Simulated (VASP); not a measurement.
# NbCrB2 (Amm2) in VASP: single point with PBEsol

Aim: the single point of NbCrB2 with PBEsol.

All numbers are computed with VASP 6.6.1; they aren't measurements. Logs are shortened: lines on timing, memory, paths and dates and some standing lists are left out, and cuts for length are marked.

## 1. The cell of the first run

Symmetry: Amm2, No. 38, orthorhombic system. Conventional cell: a = 2.910 Å, b = 3.094 Å, c = 8.132 Å, α = 90.00°, β = 90.00°, γ = 90.00°. Cr (site symmetry mm2) has 7 B at 2.24 to 2.43 Å and 6 Nb at 2.72 to 2.78 Å and 4 Cr at 2.91 to 3.09 Å within 3.1 Å. Within 3.1 Å of Nb (site symmetry mm2) lie 7 B at 2.25 to 2.40 Å and 6 Cr at 2.72 to 2.78 Å and 4 Nb at 2.91 to 3.09 Å. Within 2.3 Å of B (site symmetry mm2) lie 2 B at 1.73 Å and 4 Cr at 2.24 Å and 2 Nb at 2.27 Å. Within 2.3 Å of B (site symmetry mm2) lie 2 B at 1.73 Å and 4 Nb at 2.25 Å and 2 Cr at 2.25 Å.

## 2. Single point, PBEsol (Ti replaced by Cr, lengths x 0.974, strained)

INCAR reads:

```
PREC = Accurate
ENCUT = 520
EDIFF = 1E-6
ISMEAR = 0
SIGMA = 0.1
LREAL = False
LASPH = True
NELM = 100
ALGO = Normal
ISIF = 2
LWAVE = False
LCHARG = False
GGA = PS
NBANDS = 24
```

KPOINTS reads:

```
Automatic mesh
0
Gamma
  14 14 14
```

POSCAR reads:

```
NbCrB2
1.0
    2.9101855234      0.0000000000      0.0000000000
    0.0000000000      1.5472253905      4.0662356278
    0.0000000000     -1.5472253905      4.0662356278
Cr Nb B
1 1 2
Direct
    0.0000000000      0.1445118500      0.1445118500
    0.5000000000      0.8536045900      0.8536045900
    0.5000000000      0.5584113300      0.5584113300
    0.0000000000      0.4434722300      0.4434722300
```

Potentials or basis: VASP PAW PBE potentials, release 64 (Cr_pv, Nb_sv, B).

On the command line:

```sh
cat potpaw_PBE.64/Cr_pv/POTCAR potpaw_PBE.64/Nb_sv/POTCAR potpaw_PBE.64/B/POTCAR > POTCAR
mpirun -np 1 vasp_std > vasp.out
```

OUTCAR:

```text
PREC = Accurate
   ENCUT = 520
   EDIFF = 1E-6
   ISMEAR = 0
   LREAL = False
   LASPH = True
   NELM = 100
   ISIF = 2
   GGA = PS

 ion  position               nearest neighbor table
   1  0.000  0.145  0.145-   3 2.24   3 2.24   3 2.24   3 2.24   4 2.25   4 2.25   4 2.43   2 2.72
                             2 2.72   2 2.72   2 2.72   2 2.78   2 2.78
   2  0.500  0.854  0.854-   4 2.25   4 2.25   4 2.25   4 2.25   3 2.27   3 2.27   3 2.40   1 2.72
                             1 2.72   1 2.72   1 2.72   1 2.78   1 2.78
   3  0.500  0.558  0.558-   4 1.73   4 1.73   1 2.24   1 2.24   1 2.24   1 2.24   2 2.27   2 2.27
                             2 2.40
   4  0.000  0.443  0.443-   3 1.73   3 1.73   2 2.25   2 2.25   2 2.25   2 2.25   1 2.25   1 2.25
                             1 2.43

  LATTYP: Found a base centered orthorhombic cell.
 ALAT       =     3.0944507810
 B/A-ratio  =     2.6280822773
 C/A-ratio  =     0.9404530010

  Lattice vectors:

 A1 = (   0.0000000000,   1.5472253905,  -4.0662356278)
 A2 = (   0.0000000000,   1.5472253905,   4.0662356278)
 A3 = (   2.9101855234,   0.0000000000,   0.0000000000)

Analysis of symmetry for initial positions (statically):
=====================================================================
 Subroutine PRICEL returns:
 Original cell was already a primitive cell.

 Routine SETGRP: Setting up the symmetry group for a
 base centered orthorhombic supercell.

 Subroutine GETGRP returns: Found  4 space group operations
 (whereof  4 operations were pure point group operations)
 out of a pool of  8 trial point group operations.

The static configuration has the point symmetry C_2v.

Analysis of symmetry for dynamics (positions and initial velocities):
=====================================================================
 Subroutine PRICEL returns:
 Original cell was already a primitive cell.

 Routine SETGRP: Setting up the symmetry group for a
 base centered orthorhombic supercell.

 Subroutine GETGRP returns: Found  4 space group operations
 (whereof  4 operations were pure point group operations)
 out of a pool of  8 trial point group operations.

The dynamic configuration has the point symmetry C_2v.

 Subroutine INISYM returns: Found  4 space group operations
 (whereof  4 operations are pure point group operations),
 and found     1 'primitive' translations

----------------------------------------------------------------------------------------

                                     Primitive cell

  volume of cell :      36.6182

  direct lattice vectors                    reciprocal lattice vectors
     2.910185523  0.000000000  0.000000000     0.343620705  0.000000000  0.000000000
     0.000000000  1.547225390  4.066235628     0.000000000  0.323159123  0.122963853
     0.000000000 -1.547225390  4.066235628     0.000000000 -0.323159123  0.122963853

  length of vectors
     2.910185523  4.350652663  4.350652663     0.343620705  0.345762820  0.345762820

  position of ions in fractional coordinates (direct lattice)
     0.000000000  0.144511850  0.144511850
     0.500000000  0.853604590  0.853604590
     0.500000000  0.558411330  0.558411330
     0.000000000  0.443472230  0.443472230

  ion indices of the primitive-cell ions
   primitive index   ion index
                 1           1
                 2           2
                 3           3
                 4           4

----------------------------------------------------------------------------------------

 KPOINTS: Automatic mesh

Automatic generation of k-mesh.
 Grid dimensions read from file:
 generate k-points for:   14   14   14

 Generating k-lattice:

  Cartesian coordinates                     Fractional coordinates (reciprocal lattice)
     0.024544336  0.000000000  0.000000000     0.071428571  0.000000000  0.000000000
     0.000000000  0.023082794  0.008783132     0.000000000  0.071428571  0.000000000
     0.000000000 -0.023082794  0.008783132     0.000000000  0.000000000  0.071428571

  Length of vectors
     0.024544336  0.024697344  0.024697344

  Shift w.r.t. Gamma in fractional coordinates (k-lattice)
     0.000000000  0.000000000  0.000000000

 Subroutine IBZKPT returns following result:
 ===========================================

 Found    456 irreducible k-points:

 Following reciprocal coordinates:
            Coordinates               Weight
  0.000000  0.000000  0.000000      1.000000
  0.071429  0.000000  0.000000      2.000000
  0.142857  0.000000  0.000000      2.000000
  0.214286  0.000000  0.000000      2.000000
  0.285714  0.000000  0.000000      2.000000
  0.357143  0.000000  0.000000      2.000000
[... 16 lines left out ...]
  0.428571  0.142857 -0.000000      8.000000
  0.500000  0.142857 -0.000000      4.000000
 [... further k-points ...]
   k-points           NKPTS =    456   k-points in BZ     NKDIM =    456   number of bands    NBANDS=     24
   number of dos      NEDOS =    301   number of ions     NIONS =      4
   total plane-waves  NPLWV =  24576
   dimension x,y,z NGX =    24 NGY =   32 NGZ =   32
   dimension x,y,z NGXF=    48 NGYF=   64 NGZF=   64
   ions per type =               1   1   2
   NGX,Y,Z   is equivalent  to a cutoff of  13.71, 12.23, 12.23 a.u.
   NGXF,Y,Z  is equivalent  to a cutoff of  27.42, 24.46, 24.46 a.u.
 SYSTEM =  unknown system
   PREC   = accura    normal or accurate (medium, high low for compatibility)
   ISTART =      0    job   : 0-new  1-cont  2-samecut
   ICHARG =      2    charge: 1-file 2-atom 10-const
   ISPIN  =      1    spin polarized calculation?
   LNONCOLLINEAR =      F non collinear calculations
   LSORBIT =      F    spin-orbit coupling
   LASPH  =      T    aspherical Exc in radial PAW
   ENCUT  =  520.0 eV  38.22 Ry    6.18 a.u.   5.41  8.09  8.09*2*pi/ulx,y,z
   NELM   =    100;   NELMIN=  2; NELMDL= -5     # of ELM steps
   EDIFF  = 0.1E-05   stopping-criterion for ELM
   LREAL  =      F    real-space projection
   EDIFFG = 0.1E-04   stopping-criterion for IOM
   NSW    =      0    number of steps for IOM
   IBRION =     -1    ionic relax: 0-MD 1-quasi-New 2-CG
   NFREE  =      0    steps in history (QN), initial steepest desc. (CG)
   ISIF   =      2    stress and relaxation
   ISYM   =      2    0-nonsym 1-usesym 2-fastsym
   POTIM  = 0.5000    time-step for ionic-motion
   TEBEG  =    0.0;   TEEND  =   0.0 temperature during run
   PSTRESS=    0.0 pullay stress
   NELECT =      31.0000    total number of electrons
   NUPDOWN=      -1.0000    fix difference up-down
   EMIN   =  10.00;   EMAX   =-10.00  energy-range for DOS
   EFERMI =   0.00;   METHOD = LEGACY
   ISMEAR =     0;   SIGMA  =   0.10  broadening in eV -4-tet -1-fermi 0-gaus
   EFERMI_NEDOS =   21; number of points for ismear=-14 and -15
   IALGO  =     38    algorithm
   IMIX   =      4    mixing-type and parameters
     AMIX     =   0.40;   BMIX     =  1.00
     AMIX_MAG =   1.60;   BMIX_MAG =  1.00
  volume/ion in A,a.u.               =       9.15        61.78
  Fermi-wavevector in a.u.,A,eV,Ry     =   1.548685  2.926591 32.632562  2.398426
  Thomas-Fermi vector in A             =   2.653600
   LORBIT       =      0    0 simple, 1 ext, 2 COOP (PROOUT), +10 PAW based schemes
   GGA     = PS    functional components
   LHFCALC =     F    Hartree Fock is set to
   AEXX    =    0.0000 exact exchange contribution
   IVDW    =     0    specifies the selected vdW correction
   LEPSILON=     F    determine dielectric tensor
   LRPA    =     F    only Hartree local field effects (RPA)
 non-spin polarized calculation
 Gauss-broadening in eV      SIGMA  =   0.10
  energy-cutoff  :      520.00
  volume of cell :       36.62
 maximum number of plane-waves:      1004
 NGX is ok and might be reduce to    24
   NGX = 11   NGY = 17   NGZ = 17

 number of electron      31.0000004 magnetization

 Free energy of the ion-electron system (eV)
  ---------------------------------------------------
  ext. energy  EPLUGINS =         0.00000000
  ---------------------------------------------------
  free energy    TOTEN  =       -37.53766055 eV

  energy without entropy =      -37.52861995  energy(sigma->0) =      -37.53314025

 E-fermi :  12.2901     XC(G=0): -13.7162

 val. band max:       12.2891093468   @ k =   0.1429   0.2143   0.2143
 cond. band min:      12.2917486891   @ k =   0.0714   0.4286   0.1429
 fundamental gap:      0.0026393423
 Fermi energy:        12.2901153752

 k-point     1 :       0.0000    0.0000    0.0000
  band No.  band energies     occupation
      1     -42.2482      2.00000
      2     -30.8549      2.00000
      3     -30.8489      2.00000
      4     -30.7682      2.00000
      5     -18.5605      2.00000
      6     -18.3003      2.00000
[... 16 lines left out ...]
     23      19.3991      0.00000
     24      19.6776      0.00000

 k-point     2 :       0.0714    0.0000    0.0000
  band No.  band energies     occupation
      1     -42.2436      2.00000
      2     -30.8541      2.00000
      3     -30.8479      2.00000
      4     -30.7752      2.00000
      5     -18.5563      2.00000
      6     -18.2948      2.00000
[... 16 lines left out ...]
     23      19.3990      0.00000
     24      19.6709      0.00000

 k-point     3 :       0.1429    0.0000    0.0000
  band No.  band energies     occupation
      1     -42.2306      2.00000
      2     -30.8518      2.00000
      3     -30.8451      2.00000
      4     -30.7945      2.00000
      5     -18.5445      2.00000
      6     -18.2791      2.00000
[... 16 lines left out ...]
     23      19.4014      0.00000
     24      19.7159      0.00000
[... 514 lines left out ...]
 k-point    23 :       0.4286    0.1429   -0.0000
  band No.  band energies     occupation
      1     -42.1488      2.00000
      2     -30.8992      2.00000
      3     -30.8553      2.00000
      4     -30.8282      2.00000
      5     -18.8723      2.00000
      6     -18.4665      2.00000
[... 16 lines left out ...]
     23      19.3989      0.00000
     24      19.4844      0.00000

 k-point    24 :       0.5000    0.1429   -0.0000
  band No.  band energies     occupation
      1     -42.1440      2.00000
      2     -30.9060      2.00000
      3     -30.8545      2.00000
      4     -30.8272      2.00000
      5     -18.9150      2.00000
      6     -18.4620      2.00000
[... 16 lines left out ...]
     23      19.4012      0.00000
     24      19.4204      0.00000

 [... further k-points ...]
[... 5 lines left out ...]
  --------------------------------------------------------------------------------------
  -------------------------------------------------------------------------------------
  Total        6.9046820      4.0535919      4.1804434      0.0000000      0.0000000      0.0000000
  in kB      302.1046907    177.3592349    182.9094460      0.0000000      0.0000000      0.0000000
  external PRESSURE =     220.7911239 kB  Pullay stress =       0.0000000 kB

 VOLUME and BASIS-vectors are now :
 -----------------------------------------------------------------------------
  energy-cutoff  :      520.00
  volume of cell :       36.62
      direct lattice vectors                 reciprocal lattice vectors
     2.910185523  0.000000000  0.000000000     0.343620705  0.000000000  0.000000000
     0.000000000  1.547225390  4.066235628     0.000000000  0.323159123  0.122963853
     0.000000000 -1.547225390  4.066235628     0.000000000 -0.323159123  0.122963853

 POSITION                                       TOTAL-FORCE (eV/Angst)
 -----------------------------------------------------------------------------------
      0.00000      0.00000      1.17524         0.000000      0.000000     -0.386574
      1.45509      0.00000      6.94191         0.000000      0.000000     -1.333928
      1.45509      0.00000      4.54126         0.000000      0.000000      1.362415
      0.00000      0.00000      3.60653         0.000000      0.000000      0.358086
 -----------------------------------------------------------------------------------
    total drift:                                0.000000      0.000000      0.000334

  FREE ENERGIE OF THE ION-ELECTRON SYSTEM (eV)
  ---------------------------------------------------
  free  energy   TOTEN  =       -37.5376605497 eV

  energy  without entropy=      -37.5286199503  energy(sigma->0) =      -37.53314025
```

Wall time 2.5 min (1 thread of Intel Xeon 6975P-C (Granite Rapids), shared host); peak memory 0.49 GiB.

Results:

```
Free energy            : -37.5377 eV
Pressure               : 22.1 GPa
Largest force          : 1.362 eV/Å
Band gap on the k mesh : zero (an odd number of electrons rules out a gap without spin polarisation)
```

Forces on the atoms (eV/Å):
```
Cr   0.000  0.000 -0.387
Nb   0.000  0.000 -1.334
B    0.000  0.000  1.362
B    0.000  0.000  0.358
```

Stress tensor (GPa, compression positive):
```
30.21  0.00  0.00
 0.00 17.74  0.00
 0.00  0.00 18.29
```

Caveat: the cell differs from its parent crystal (Ti replaced by Cr, lengths x 0.974, strained); the pressure is far from zero, so the cell isn’t at rest at this level; the potentials were made for another functional, which shifts forces and pressure; the run has no spin polarisation.
